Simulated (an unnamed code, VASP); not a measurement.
# MnAs: VASP beside the unnamed code

Aim: how closely do two programs agree when they are given the same cell, functional and k mesh? The cell comes out of the VASP series on this material, whose earlier steps may have relaxed, scaled or displaced it; both programs get it as it stands.

Program: the unnamed code. Level of theory: plane waves, with VASP 6.6.1 beside it; single point at r2SCAN, relaxation of cell and atoms at r2SCAN and band structure at r2SCAN. Results are calculated unless marked as measured.

### 1. The starting structure

It takes space group P6_3/mmc (No. 194, hexagonal). The conventional cell has a = 3.747 Å, b = 3.747 Å, c = 5.716 Å, α = 90.00°, β = 90.00°, γ = 120.00°. Nearest to Mn lie 6 As at 2.59 Å and 2 Mn at 2.86 Å. Nearest to As lie 6 Mn at 2.59 Å. Farther neighbours are not listed.

Coordinates:

```cif
data_structure
_symmetry_space_group_name_H-M 'P6_3/mmc'
_symmetry_Int_Tables_number 194
_cell_length_a 3.7475
_cell_length_b 3.7475
_cell_length_c 5.7162
_cell_angle_alpha 90.000
_cell_angle_beta 90.000
_cell_angle_gamma 120.000
_cell_volume 69.52
loop_
_atom_site_label
_atom_site_type_symbol
_atom_site_symmetry_multiplicity
_atom_site_Wyckoff_symbol
_atom_site_fract_x
_atom_site_fract_y
_atom_site_fract_z
_atom_site_occupancy
Mn1 Mn 2 a 0.00000 0.00000 0.50000 1
As1 As 2 d 0.66667 0.33333 0.25000 1
```

### 2. The unnamed code: single point, r2SCAN

The unnamed code runs on its default PAW (the set named soft_2) files.

A single point gives forces, pressure and levels at one fixed geometry, so differences don't come from the geometry; what else differs is listed under the comparison.

File input.yaml:

```yaml
crystal:
  lattice:
    - [3.747483974, 0.0, 0.0]
    - [-1.873741987, 3.2454163217, 0.0]
    - [0.0, 0.0, 11.4324585502]
  atoms:
    - { symbol: Mn, position: [0.0, 0.0, 0.0], spin: 4.0 }
    - { symbol: Mn, position: [0.0, 0.0, 0.5], spin: -4.0 }
    - { symbol: Mn, position: [0.0, 0.0, 0.25], spin: 4.0 }
    - { symbol: Mn, position: [0.0, 0.0, 0.75], spin: -4.0 }
    - { symbol: As, position: [0.66666667, 0.33333333, 0.375] }
    - { symbol: As, position: [0.66666667, 0.33333333, 0.875] }
    - { symbol: As, position: [0.33333333, 0.66666667, 0.125] }
    - { symbol: As, position: [0.33333333, 0.66666667, 0.625] }
hamiltonian:
  xc: r2scan
  pseudopotentials: { kind: paw }
magnetization:
  spin_polarized: true
kpoints:
  mp_grid: { grid: [7, 7, 2] }
scf:
  occupations: { method: gaussian, width: 0.05 }
  n_extra_bands: 16
output:
  forces: true
  stress: true
  eigenvalues: true
  write_density: true
  write_potential: true
  elf: true
  volumetric_format: npy
```

Run with:

```console
$ dft run input.yaml --threads 4 --pin off --max-ram 9216MiB --backend cpu --events-out ev --progress --plain --runs-dir out
```

Numbers of over 12 decimals in the logs are rounded to 6 here.

The program printed:

```text
scf.n_extra_bands = 16 over 60 filled bands (N_el = 120.0): the run solves 76 bands
Engine: dft, aarch64-unknown-linux-gnu
Pseudopotentials: kind: paw
Pseudopotential: Mn, paw, valence charge 15, recommended cutoff 500 eV (meta_gga), Mn.paw
Pseudopotential: As, paw, valence charge 15, recommended cutoff 500 eV (meta_gga), As.paw
Functional definition: r2SCAN
  parameter k0 = 0.174
  parameter k1 = 0.065
  parameter a1 = 4.9479
  exchange = r2scan_x(k0 = k0, k1 = k1, a1 = a1)
  correlation = r2scan_c
Crystal: 8 atoms, lattice volume = 139.043 Å³
Basis set: ecut = 500 eV, 3521 PW (Γ), exchange–correlation on 120×120×360 points (64 copies of the dense FFT grid, shifted against one another)
Bands: 76, of which v1, the nominal top of the filled ones, is band 60 counted from 1 (59 counted from 0)
Symmetry: 12 space group operations
Space group: P-6m2 (ITA 187), of the structure as read, at distance tolerance 5.2e-5 Å
Magnetic group: BNS 187.214 (UNI 1444), of the structure as read, at distance tolerance 5.2e-5 Å
k-points: 16 of 98 (time reversal used)
Non-local potential: Mn, projectors of the file, l = 0: 3, l = 1: 2, l = 2: 3, l = 3: 1
Non-local potential: As, projectors of the file, l = 0: 2, l = 1: 2, l = 2: 3, l = 3: 1
PAW form: soft (Blöchl's): semilocal exchange-correlation on the pseudo side does not see the compensation charge
PAW frozen core: Mn, regenerated for the run's functional (the file was generated under x = pbe(κ = 0.804, μ = 0.219515), c = pbe(β = 0.066725))
PAW frozen core: As, regenerated for the run's functional (the file was generated under x = pbe(κ = 0.804, μ = 0.219515), c = pbe(β = 0.066725))
PAW one-centre angular grid: Mn, 590 points (default); XC on 160 Gauss nodes
PAW one-centre angular grid: As, 590 points (default); XC on 160 Gauss nodes
Initial density: superposition of atomic densities (chi_scale 0.1, normalization cell)
Starting moments: Σ|m| = 16 μB on 4 of 8 sites
Starting magnetic order: antiferromagnet; a translation exchanges its spin sublattices: spin-degenerate at every k-point
Initial wavefunctions: pseudopotential atomic-orbital guess
Functional: x = r2scan, c = r2scan; τ floored in thin density (d = 2e-4 eV/Å³)
iter 1 solved again at ethr=8.32e-4 eV; its pass at ethr=3.10e-3 eV (dr2=9.98e-1 eV) is discarded
SCF iter   1: F=—  HF=-35075.548336 eV  |F-HF|=—  |Δ(HF+E_count)|=         —  Δρ=1.84e-2 (↑1.84e-2 ↓1.84e-2)  dr2=1.13e0  dr2_τ=1.28e-2  dr2_m=1.90e-1  M=0.000 μB ∫|m|=16.247 μB  β_m=0.30  ethr=8.32e-4  ⟨swp⟩=3.0  Hψ=5875  notcnv=0
Mixer restart at iter 1: flushing history
eigensolver tolerance schedule calibrated: the retry pair's looser diagonalisation under-reported the residual by θ = 0.12 (0.20/decade); ethr = c·dr2/N_el runs at the constant in force after the calibration composes with the one it found (an armed cap, an earlier calibration), c = 2.4e-2
preconditioner: auto → Resta (q_TF=auto, 2.662 Å⁻¹)  ε∞=8.9  [insulator: Δε(μ)=0.125 eV  Ē_g=7.762 eV  σ=0.050 eV  W_gap=0.59  n_scr=50 (ndim 8)  ℏωp=21.8 eV  f_vac=0.000  D(μ)=4.36/eV (n_scr^D=38)  ε∞_Penn≈8.9]
spin=Collinear: Resta preconditioning applied to the charge; magnetization (m = ρ↑ − ρ↓) channel mixes plain (no charge-response kernel on spin).
SCF iter   2: F=—  HF=-35076.015630 eV  |F-HF|=—  |Δ(HF+E_count)|=   4.67e-1  Δρ=1.57e-2 (↑1.57e-2 ↓1.57e-2)  dr2=5.02e-1  dr2_τ=4.39e-3  dr2_m=1.74e-1  M=0.000 μB ∫|m|=16.379 μB  β_m=0.30  ethr=2.28e-4  ⟨swp⟩=4.1  Hψ=2881  notcnv=0  defer=32  κ⁻¹=1.0e0(r=1)
SCF iter   3: F=—  HF=-35076.609962 eV  |F-HF|=—  |Δ(HF+E_count)|=   5.94e-1  Δρ=1.22e-2 (↑1.22e-2 ↓1.22e-2)  dr2=3.70e-1  dr2_τ=3.39e-3  dr2_m=8.75e-2  M=0.000 μB ∫|m|=16.388 μB  β_m=0.30  ethr=1.01e-4  ⟨swp⟩=2.3  Hψ=1992  notcnv=0  defer=124  κ⁻¹=5.7e-2(r=2)
SCF iter   4: F=—  HF=-35077.515050 eV  |F-HF|=—  |Δ(HF+E_count)|=   9.05e-1  Δρ=4.70e-3 (↑4.70e-3 ↓4.70e-3)  dr2=1.24e-1  dr2_τ=3.85e-4  dr2_m=7.06e-3  M=0.000 μB ∫|m|=16.348 μB  β_m=0.30  ethr=7.47e-5  ⟨swp⟩=3.0  Hψ=2388  notcnv=0  defer=124  κ⁻¹=6.5e-3(r=3)
SCF iter   5: F=—  HF=-35077.625173 eV  |F-HF|=—  |Δ(HF+E_count)|=         —  Δρ=3.96e-3 (↑3.96e-3 ↓3.96e-3)  dr2=3.62e-2  dr2_τ=3.38e-4  dr2_m=1.45e-2  M=0.000 μB ∫|m|=16.243 μB  β_m=0.30  ethr=2.50e-5  ⟨swp⟩=2.1  Hψ=2408  notcnv=0  defer=129  κ⁻¹=6.5e-3(r=3)
SCF iter   6: F=—  HF=-35077.622211 eV  |F-HF|=—  |Δ(HF+E_count)|=   2.96e-3  Δρ=2.80e-3 (↑2.80e-3 ↓2.80e-3)  dr2=2.11e-2  dr2_τ=1.63e-4  dr2_m=7.00e-3  M=0.000 μB ∫|m|=16.223 μB  β_m=0.30  ethr=7.31e-6  ⟨swp⟩=2.0  Hψ=1679  notcnv=0  defer=129  κ⁻¹=3.7e-3(r=4)
SCF iter   7: F=—  HF=-35077.613681 eV  |F-HF|=—  |Δ(HF+E_count)|=   8.53e-3  Δρ=9.85e-4 (↑9.85e-4 ↓9.85e-4)  dr2=4.18e-3  dr2_τ=4.02e-5  dr2_m=6.79e-5  M=0.000 μB ∫|m|=16.170 μB  β_m=0.30  ethr=4.25e-6  ⟨swp⟩=2.0  Hψ=2303  notcnv=0  defer=129  κ⁻¹=2.3e-5(r=5)
SCF iter   8: F=—  HF=-35077.619641 eV  |F-HF|=—  |Δ(HF+E_count)|=   5.96e-3  Δρ=4.66e-4 (↑4.66e-4 ↓4.66e-4)  dr2=9.71e-4  dr2_τ=8.01e-6  dr2_m=3.58e-5  M=0.000 μB ∫|m|=16.206 μB  β_m=0.30  ethr=8.43e-7  ⟨swp⟩=2.0  Hψ=2259  notcnv=0  defer=129  κ⁻¹=5.9e-6(r=6)
SCF iter   9: F=—  HF=-35077.619066 eV  |F-HF|=—  |Δ(HF+E_count)|=   5.76e-4  Δρ=2.46e-4 (↑2.46e-4 ↓2.46e-4)  dr2=1.44e-4  dr2_τ=1.45e-6  dr2_m=3.70e-5  M=0.000 μB ∫|m|=16.213 μB  β_m=0.30  ethr=1.96e-7  ⟨swp⟩=2.0  Hψ=2174  notcnv=0  defer=129  κ⁻¹=4.0e-6(r=7)
SCF iter  10: F=—  HF=-35077.624634 eV  |F-HF|=—  |Δ(HF+E_count)|=   5.57e-3  Δρ=1.94e-4 (↑1.94e-4 ↓1.94e-4)  dr2=1.88e-4  dr2_τ=8.14e-7  dr2_m=3.91e-6  M=0.000 μB ∫|m|=16.206 μB  β_m=0.30  ethr=2.91e-8  ⟨swp⟩=2.0  Hψ=2185  notcnv=0  defer=129  κ⁻¹=3.5e-6(r=8)
SCF iter  11: F=—  HF=-35077.624771 eV  |F-HF|=—  |Δ(HF+E_count)|=   1.38e-4  Δρ=1.13e-4 (↑1.13e-4 ↓1.13e-4)  dr2=6.00e-5  dr2_τ=3.52e-7  dr2_m=1.35e-6  M=0.000 μB ∫|m|=16.202 μB  β_m=0.30  ethr=2.91e-8  ⟨swp⟩=2.0  Hψ=2108  notcnv=0  defer=129  κ⁻¹=8.7e-6(r=8)
SCF iter  12: F=—  HF=-35077.624814 eV  |F-HF|=—  |Δ(HF+E_count)|=   4.22e-5  Δρ=5.15e-5 (↑5.15e-5 ↓5.15e-5)  dr2=8.62e-6  dr2_τ=7.44e-8  dr2_m=5.00e-7  M=0.000 μB ∫|m|=16.201 μB  β_m=0.30  ethr=1.21e-8  ⟨swp⟩=2.0  Hψ=2140  notcnv=0  defer=129  κ⁻¹=1.5e-6(r=8)
SCF iter  13: F=—  HF=-35077.624874 eV  |F-HF|=—  |Δ(HF+E_count)|=   6.04e-5  Δρ=1.40e-5 (↑1.40e-5 ↓1.40e-5)  dr2=5.50e-7  dr2_τ=6.51e-9  dr2_m=8.45e-8  M=0.000 μB ∫|m|=16.199 μB  β_m=0.30  ethr=1.74e-9  ⟨swp⟩=2.4  Hψ=2193  notcnv=0  defer=129  κ⁻¹=1.1e-6(r=8)
SCF iter  14: F=—  HF=-35077.624877 eV  |F-HF|=—  |Δ(HF+E_count)|=   3.12e-6  Δρ=6.62e-6 (↑6.62e-6 ↓6.62e-6)  dr2=9.57e-8  dr2_τ=1.83e-9  dr2_m=1.96e-8  M=0.000 μB ∫|m|=16.199 μB  β_m=0.30  ethr=1.11e-10  ⟨swp⟩=2.0  Hψ=2147  notcnv=0  defer=129  κ⁻¹=6.3e-7(r=8)
SCF iter  15: F=—  HF=-35077.624877 eV  |F-HF|=—  |Δ(HF+E_count)|=   3.17e-7  Δρ=3.81e-6 (↑3.81e-6 ↓3.81e-6)  dr2=5.03e-8  dr2_τ=3.00e-10  dr2_m=4.85e-9  M=0.000 μB ∫|m|=16.199 μB  β_m=0.30  ethr=1.93e-11  ⟨swp⟩=2.0  Hψ=2173  notcnv=0  defer=129  κ⁻¹=6.9e-7(r=8)
SCF iter  16: F=-35077.624878 eV  HF=-35077.624878 eV  |F-HF|=3.96e-8  |Δ(HF+E_count)|=   4.90e-7  Δρ=3.54e-6 (↑3.54e-6 ↓3.54e-6)  dr2=6.59e-8  dr2_τ=3.80e-10  dr2_m=2.63e-9  M=0.000 μB ∫|m|=16.199 μB  ethr=1.01e-11  ⟨swp⟩=10.9  Hψ=8389  notcnv=0
SCF 1 converged in 16 iterations: F = -35077.624878 eV  dr2 = 6.59e-8
  greatest PAW one-centre occupation: 1.004 electrons in one spin orbital (limit 2), on the Mn atom at site 3 (counted from 0), in its partial waves of l = 1
this state was not tested for a lower state beside it, because the mixer in use, unlike msr1, does not test its closes by its own steps (another_mixer; see scf.mixing.algorithm and scf.lower_state_search)
SCF converged after 16 iterations
Magnetization: 0.0000 μB (60.0000 up, 60.0000 down)
Absolute magnetization: 16.2048 μB (∫|ρ↑−ρ↓|, with the PAW one-centre terms)
Spin contamination: 7.8829 ħ² per cell (⟨S²⟩ above its minimum at these occupations)
Per-site moments (μB) at R_I (Å): [(3.650865, 1.069594), (-3.650865, 1.069594), (3.650865, 1.069594), (-3.650865, 1.069594), (3.551847996239156e-17, 1.069594), (7.684288150087902e-17, 1.069594), (-0.179081, 1.069594), (0.179081, 1.069594)]
Free energy (F): -35077.624878 eV
Harris-Foulkes:  -35077.624878 eV  (|F-HF|=3.96e-8)
Internal energy: -35077.619657 eV  (E = F + TS)
E sigma→0 (E₀):  -35077.622267 eV
Entropy (-TS):   -0.005221 eV (-0.653 meV/atom)
Fermi energy:    12.869793 eV
--- Per-component energies (eV) ---
  E_band       = -1996.276290
  E_kinetic    = 1620.871997
  E_local      = -14459.660431  (includes V_loc(G=0)·N_el)
  E_nonlocal   = -1680.850954
  E_hartree    = 6923.070430
  E_xc         = -731.473113
  E_vxc        = -976.185663  (∫ρ·V_xc dr)
  E_paw        = -12650.958637  (= ΣΔE_a)
  E_vpaw       = -407.478800  (= ΣTr[D̂ρ^β])
  E_aug_tail   = -0.000045  (compensation charges beyond the density's cutoff)
  E_vtau       = 60.863919  (kinetic-family band-sum trace: ∫τ·v_τ [+ j·A + Jᵃ·Aᵃ] dr)
  E_ewald      = -14091.657100
  E_core_change = -6.961804  (= ΣΔE_core)
  E_smearing   = -0.005221  (= −TS)
  E_closure    = 0.000000  (closes the sum)
  Σ components = -35077.624878   (vs F -35077.624878, Δ=0.00e0)
--- Forces (eV/Å), atoms counted from 1 ---
  atom   1  Mn    -0.00000000    -0.00000000    -0.42550847
  atom   2  Mn     0.00000000     0.00000000    -0.42550847
  atom   3  Mn    -0.00000000    -0.00000000     0.42550847
  atom   4  Mn     0.00000000     0.00000000     0.42550847
  atom   5  As     0.00000000     0.00000000     0.00000000
  atom   6  As     0.00000000     0.00000000    -0.00000000
  atom   7  As     0.00000000     0.00000000     0.00000000
  atom   8  As     0.00000000     0.00000000     0.00000000
  max |Σ_I F_I| component: 6.94e-18 eV/Å
--- Stress (GPa, compression-positive) ---
       -2.048897       0.000000       0.000000
        0.000000      -2.048897       0.000000
        0.000000       0.000000      -1.218986
  P = ⅓ Tr σ = -1.7723 GPa (-17.723 kbar)
--- Band table (eV; the first three rows and the last of 32) ---
  k-point 0 ↑: bands = [... 56 lower, 12.1452, 13.2374, 13.2374, 13.5376, 13.6946, 13.6946, 14.2140, 14.4614, ... 12 higher]
  k-point 1 ↑: bands = [... 56 lower, 12.4620, 12.8008, 13.6511, 13.6511, 13.8428, 13.8428, 13.9319, 14.1519, ... 12 higher]
  k-point 2 ↑: bands = [... 56 lower, 12.0777, 12.1354, 12.4616, 13.2900, 13.5846, 13.8422, 13.9738, 14.3859, ... 12 higher]
  k-point 15 ↓: bands = [... 56 lower, 10.4686, 10.5546, 11.4816, 11.8224, 12.8507, 13.5608, 13.8387, 14.2859, ... 12 higher]
```

It took 20 s on 4 threads of Arm Neoverse V2, shared host; peak memory 1 GiB; 76 s of CPU time.

The run ends at a pressure of -1.77 GPa, with forces up to 0.43 eV/Å.

(Continued in part 2 of 3.)

[Lines on the potential files, build, host, timing and source positions are cut from VASP's logs without a mark.]

[Logs are printed without paths, hosts, clocks, repeated set-up lines and the standing remarks that a program may print on its own settings, such as how far it seeks lower states.]

[Hosts, paths, dates, database ids (printed as entryN), source tags and the programs' standing remarks are cut or masked in the printed files.]
